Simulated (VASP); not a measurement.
# SnBr2: band edges, masses and strain

The runs below take SnBr2 at its given cell and follow the band edges through several levels. The start is a computed cell from the Materials Project.

Main program and level: VASP 6.6.1; PBEsol; plane waves and PAW (Sn_d, Br), in the first sound run; inputs show where later runs differ.

### Step 1. Set-up

It takes space group P-3m1 (No. 164, trigonal). Conventional cell: a = 4.330 Å, b = 4.330 Å, c = 6.560 Å, α = 90.00°, β = 90.00°, γ = 120.00°. Nearest to Sn lie 6 Br at 3.01 Å. Nearest to Br lie 3 Sn at 3.01 Å. Farther neighbours and most contacts between anions are not listed.

Coordinates:

```xyz
3
Lattice="4.3298 0.0000 0.0000 -2.1649 3.7497 0.0000 0.0000 0.0000 6.5599" Properties=species:S:1:pos:R:3 pbc="T T T"
Sn    0.0000    0.0000    3.2800
Br    2.1649    1.2499    1.6072
Br    0.0000    2.4998    4.9528
```

### Step 2. Relaxation of the atoms

The cell is kept as given; the atoms are relaxed first, so that no residual force shifts the band edges.

INCAR

```
SYSTEM = SnBr2
PREC = Accurate
ENCUT = 400
EDIFF = 1E-06
NELM = 100
ISMEAR = 0
SIGMA = 0.02
LREAL = .FALSE.
ALGO = Normal
GGA = PS
NBANDS = 20
LORBIT = 11
LWAVE = .FALSE.
LCHARG = .FALSE.
KPAR = 4
IBRION = 2
NSW = 40
ISIF = 2
EDIFFG = -0.005
```

POSCAR

```
SnBr2
1.0
    4.3298098040      0.0000000000      0.0000000000
   -2.1649049020      3.7497252830      0.0000000000
    0.0000000000      0.0000000000      6.5599050000
Sn Br
1 2
Direct
    0.0000000000      0.0000000000      0.5000000000
    0.6666666670      0.3333333330      0.2449960000
    0.3333333330      0.6666666670      0.7550040000
```

KPOINTS

```
Automatic mesh
0
Gamma
8 8 4
0 0 0
```

Potentials, in the order of the species: Sn_d and Br (PBE family, release 64).

Run with:

```
$ mpirun -np 4 vasp_std
```

Log:

```text
[banner, memory and clock lines left out]
running    4 mpi-ranks, on    1 nodes
 distrk:  each k-point on    1 cores,    4 groups
 distr:  one band on    1 cores,    1 groups

 POSCAR found type information on POSCAR SnBr
 POSCAR found :  2 types and       3 ions
|                                                                             |
|               ----> ADVICE to this user running VASP <----                  |
|                                                                             |
|     You enforced a specific xc type in the INCAR file but a different       |
|     [... a line on the potential file left out ...]
|     I HOPE YOU KNOW WHAT YOU ARE DOING!                                     |
|                                                                             |

 LDA part: xc-table for (Slater+PW92), standard interpolation
 POSCAR, INCAR and KPOINTS ok, starting setup
 FFT: planning ... GRIDC
 FFT: planning ... GRID_SOFT
 FFT: planning ... GRID
 WAVECAR not read
 entering main loop
       N       E                     dE             d eps       ncg     rms          rms(c)
DAV:   1     0.213654190197E+03    0.21365E+03   -0.11614E+04  1412   0.123E+03
DAV:   2     0.145062101665E+02   -0.19915E+03   -0.19109E+03  1604   0.315E+02
DAV:   3    -0.968359798752E+01   -0.24190E+02   -0.23932E+02  1696   0.112E+02
DAV:   4    -0.104117610831E+02   -0.72816E+00   -0.72707E+00  1616   0.233E+01
DAV:   5    -0.104293290596E+02   -0.17568E-01   -0.17567E-01  1724   0.363E+00    0.456E+00
DAV:   6    -0.101485200787E+02    0.28081E+00   -0.71836E-01  1876   0.512E+00    0.257E+00
DAV:   7    -0.101392079777E+02    0.93121E-02   -0.18239E-01  1796   0.207E+00    0.104E+00
DAV:   8    -0.101406930957E+02   -0.14851E-02   -0.22258E-02  1676   0.122E+00    0.134E-01
DAV:   9    -0.101406802006E+02    0.12895E-04   -0.25345E-03  1604   0.342E-01    0.850E-02
DAV:  10    -0.101408211779E+02   -0.14098E-03   -0.29841E-04  1560   0.953E-02    0.388E-02
DAV:  11    -0.101408616469E+02   -0.40469E-04   -0.81540E-05  1588   0.604E-02    0.616E-03
DAV:  12    -0.101408626103E+02   -0.96337E-06   -0.10000E-05  1656   0.205E-02    0.350E-03
DAV:  13    -0.101408628976E+02   -0.28731E-06   -0.64644E-07  1184   0.481E-03
   1 F= -.10140863E+02 E0= -.10140863E+02  d E =-.101409E+02
 curvature:   0.00 expect dE= 0.000E+00 dE for cont linesearch  0.000E+00
 trial: gam= 0.00000 g(F)=  0.179E-02 g(S)=  0.000E+00 ort = 0.000E+00 (trialstep = 0.100E+01)
 search vector abs. value=  0.179E-02
 bond charge predicted
       N       E                     dE             d eps       ncg     rms          rms(c)
DAV:   1    -0.101421177971E+02   -0.12552E-02   -0.11760E-01  1400   0.142E+00    0.160E-01
DAV:   2    -0.101425056787E+02   -0.38788E-03   -0.43164E-03  1516   0.358E-01    0.448E-02
DAV:   3    -0.101424991883E+02    0.64904E-05   -0.50605E-05  1620   0.479E-02    0.356E-02
DAV:   4    -0.101424954067E+02    0.37816E-05   -0.15674E-05  1576   0.201E-02    0.151E-02
DAV:   5    -0.101424957939E+02   -0.38714E-06   -0.26799E-06  1512   0.877E-03
   2 F= -.10142496E+02 E0= -.10142496E+02  d E =-.163290E-02
[...]
3 F= -.10145452E+02 E0= -.10145452E+02  d E =-.458891E-02
[...]
4 F= -.10142483E+02 E0= -.10142483E+02  d E =-.162004E-02
 curvature:  20.80 expect dE= 0.259E-01 dE for cont linesearch  0.259E-01
 ZBRENT: bracketing found
 ZBRENT: interpolating
 opt :   5.4977  next Energy=   -10.145824 (dE=-0.496E-02)
 bond charge predicted
       N       E                     dE             d eps       ncg     rms          rms(c)
DAV:   1    -0.101378326382E+02    0.46498E-02   -0.23734E+00  1400   0.640E+00    0.691E-01
DAV:   2    -0.101460809443E+02   -0.82483E-02   -0.91349E-02  1508   0.165E+00    0.187E-01
DAV:   3    -0.101459050211E+02    0.17592E-03   -0.10939E-03  1632   0.223E-01    0.153E-01
DAV:   4    -0.101458233322E+02    0.81689E-04   -0.30762E-04  1572   0.873E-02    0.665E-02
DAV:   5    -0.101458251882E+02   -0.18560E-05   -0.48406E-05  1532   0.385E-02    0.142E-02
DAV:   6    -0.101458253750E+02   -0.18683E-06   -0.66086E-06  1444   0.135E-02
   5 F= -.10145825E+02 E0= -.10145825E+02  d E =-.496248E-02
 curvature:  -0.30 expect dE=-0.755E-08 dE for cont linesearch -0.755E-08
 trial: gam= 0.00000 g(F)=  0.252E-07 g(S)=  0.000E+00 ort =-0.673E-05 (trialstep = 0.190E+01)
 search vector abs. value=  0.253E-07
 reached required accuracy - stopping structural energy minimisation
```

The job ended after 17 s (4 MPI ranks of Intel Xeon 6975P-C (Granite Rapids), shared host; peak memory 0.85 GiB; 65 s of CPU time).

Lines that name or quote the potential files are left out of all logs, and their timing lines are given in words.

Parts of OUTCAR (step 2):

```text
ion  position               nearest neighbor table
   1  0.000  0.000  0.500-   2 3.01   3 3.01   3 3.01   2 3.01   2 3.01   3 3.01
   2  0.667  0.333  0.245-   1 3.01   1 3.01   1 3.01
   3  0.333  0.667  0.755-   1 3.01   1 3.01   1 3.01

  LATTYP: Found a hexagonal cell.
 ALAT       =     4.3298098040
 C/A-ratio  =     1.5150561565

 Subroutine GETGRP returns: Found 12 space group operations
 (whereof 12 operations were pure point group operations)

The static configuration has the point symmetry D_3d.

 Found     35 irreducible k-points:

   k-points           NKPTS =     35   k-points in BZ     NKDIM =     35   number of bands    NBANDS=     20

   dimension x,y,z NGX =    28 NGY =   28 NGZ =   48
   dimension x,y,z NGXF=    56 NGYF=   56 NGZF=   96

   ENCUT  =  400.0 eV  29.40 Ry    5.42 a.u.   7.06  7.06 10.70*2*pi/ulx,y,z

   NELECT =      28.0000    total number of electrons

 k-points in reciprocal lattice and weights: Automatic mesh
   0.00000000  0.00000000  0.00000000       0.004
   0.12500000  0.00000000  0.00000000       0.023
   0.25000000  0.00000000  0.00000000       0.023
   0.37500000  0.00000000  0.00000000       0.023
   0.50000000  0.00000000  0.00000000       0.012
   0.12500000  0.12500000  0.00000000       0.023
   0.25000000  0.12500000  0.00000000       0.047
   0.37500000  0.12500000  0.00000000       0.047
   0.25000000  0.25000000  0.00000000       0.023
[...]
0.25000000  0.25000000  0.50000000       0.023
   0.37500000  0.25000000  0.50000000       0.023

 average (electrostatic) potential at core
       1-104.9038       2 -63.6628       3 -63.6628

 E-fermi :   1.2851

 k-point     1 :       0.0000    0.0000    0.0000
  band No.  band energies     occupation
    ...
     10      -0.6106      2.00000
     11      -0.5594      2.00000
     12      -0.5594      2.00000
     13      -0.1352      2.00000
     14       0.0850      2.00000
     15       3.2438      0.00000
     16       4.7371      0.00000
     17       4.7371      0.00000
     18       7.8850      0.00000
     19       9.4848      0.00000
    ...

 k-point     2 :       0.1250    0.0000    0.0000
  band No.  band energies     occupation
    ...
     10      -0.8941      2.00000
     11      -0.8111      2.00000
     12      -0.4071      2.00000
     13      -0.1441      2.00000
     14       0.6459      2.00000
     15       3.6266      0.00000
     16       4.4403      0.00000
     17       4.8631      0.00000
     18       8.3599      0.00000
     19       8.6366      0.00000
    ...

 k-point     3 :       0.2500    0.0000    0.0000
  band No.  band energies     occupation
    ...
     10      -1.2928      2.00000
     11      -1.2326      2.00000
     12      -0.3668      2.00000
     13      -0.2521      2.00000
     14       0.9866      2.00000
     15       3.8546      0.00000
     16       4.8359      0.00000
     17       5.1023      0.00000
     18       7.6365      0.00000
     19       8.7110      0.00000
    ...

  Total       -0.2730649     -0.2730649     -0.0895125      0.0000000      0.0000000      0.0000000
  in kB       -4.1078129     -4.1078129     -1.3465680      0.0000000      0.0000000      0.0000000
  external PRESSURE =      -3.1873979 kB  Pullay stress =       0.0000000 kB

  energy-cutoff  :      400.00
  volume of cell :      106.50
      direct lattice vectors                 reciprocal lattice vectors
     4.329809804  0.000000000  0.000000000     0.230957027  0.133343102  0.000000000
    -2.164904902  3.749725283  0.000000000     0.000000000  0.266686204  0.000000000
     0.000000000  0.000000000  6.559905000     0.000000000  0.000000000  0.152441232

 POSITION                                       TOTAL-FORCE (eV/Angst)
 -----------------------------------------------------------------------------------
      0.00000      0.00000      3.27995        -0.000000      0.000000     -0.000000
      2.16490      1.24991      1.64332         0.000000      0.000000     -0.000511
     -0.00000      2.49982      4.91658        -0.000000     -0.000000      0.000511
 -----------------------------------------------------------------------------------
    total drift:                               -0.000000      0.000000      0.000000

  FREE ENERGIE OF THE ION-ELECTRON SYSTEM (eV)
  ---------------------------------------------------
  free  energy   TOTEN  =       -10.1458253750 eV

  energy  without entropy=      -10.1458253750  energy(sigma->0) =      -10.14582538

 reached required accuracy - stopping structural energy minimisation

 total charge
# of ion       s       p       d       tot
------------------------------------------
    1        1.461   0.528   9.991  11.979
    2        1.611   3.191   0.013   4.815
    3        1.611   3.191   0.013   4.815
--------------------------------------------------
tot          4.683   6.911  10.016  21.609

[... 3 further parts left out ...]
```

CONTCAR:

```
SnBr2
   1.00000000000000
     4.3298098039999999    0.0000000000000000    0.0000000000000000
    -2.1649049020000000    3.7497252830000001    0.0000000000000000
     0.0000000000000000    0.0000000000000000    6.5599049999999997
  Sn              Br
     1     2
Direct
     0.0000000000000000    0.0000000000000000    0.5000000000000000
     0.6666666670000012    0.3333333329999988    0.2505099439730381
     0.3333333329999988    0.6666666670000012    0.7494900560269619
```

The gap is read on the k-mesh alone, so it is an upper bound where the band edges lie off the mesh. The PAW data sets were made with PBE, which is usual practice but a small mismatch for other functionals. The run keeps the 12 symmetry operations of its start, so it cannot find a distortion of lower symmetry.

Relaxation path:

| step | energy less that of the first step (eV) | largest force (eV/Å) |
| --- | --- | --- |
| 1 | 0.0000 | 0.1364 |
| 2 | -0.0016 | 0.1120 |
| 3 | -0.0046 | 0.0378 |
| 4 | -0.0016 | 0.1137 |
| 5 | -0.0050 | 0.0005 |

The atoms that moved most (Å):

```csv
atom,dx,dy,dz,length
Br3,0.000,0.000,-0.036,0.036
Br2,0.000,0.000,0.036,0.036
```

Final coordinates:

```xyz
3
Lattice="4.3298 0.0000 0.0000 -2.1649 3.7497 0.0000 0.0000 0.0000 6.5599" Properties=species:S:1:pos:R:3 pbc="T T T"
Sn    0.0000    0.0000    3.2800
Br    2.1649    1.2499    1.6433
Br    0.0000    2.4998    4.9166
```

This step gave:

| Quantity | Value |
| --- | --- |
| SCF cycles | 37 |
| electrons | 28 |
| bands | 20 |
| irreducible k-points | 35 |
| symmetry operations | 12 |
| free energy (TOTEN) | -10.15 eV |
| Fermi energy | 1.285 eV |
| pressure | -0.3187 GPa |
| metallic | no |
| valence top at k | 0.375, 0.25, 0.5 |
| conduction bottom at k | 0, 0, 0.5 |
| least direct gap at k | 0, 0, 0.5 |
| gap on the k-mesh | 1.825 eV |
| least direct gap on the k-mesh | 2.056 eV |

The relaxation ends 1.7 meV an atom lower, with a largest force of 5.1e-4 eV/Å.

(Continued in part 2 of 11.)

[Lines on the potential files, build, host, timing and source positions are cut from VASP's logs without a mark.]

[Logs are printed without paths, hosts, clocks, repeated set-up lines and the standing remarks that a program may print on its own settings, such as how far it seeks lower states.]

[Hosts, paths, dates, database ids (printed as entryN), source tags and the programs' standing remarks are cut or masked in the printed files.]

[In band tables of VASP the shares of atoms and orbitals are scaled to a sum of 1 inside the atoms' spheres.]
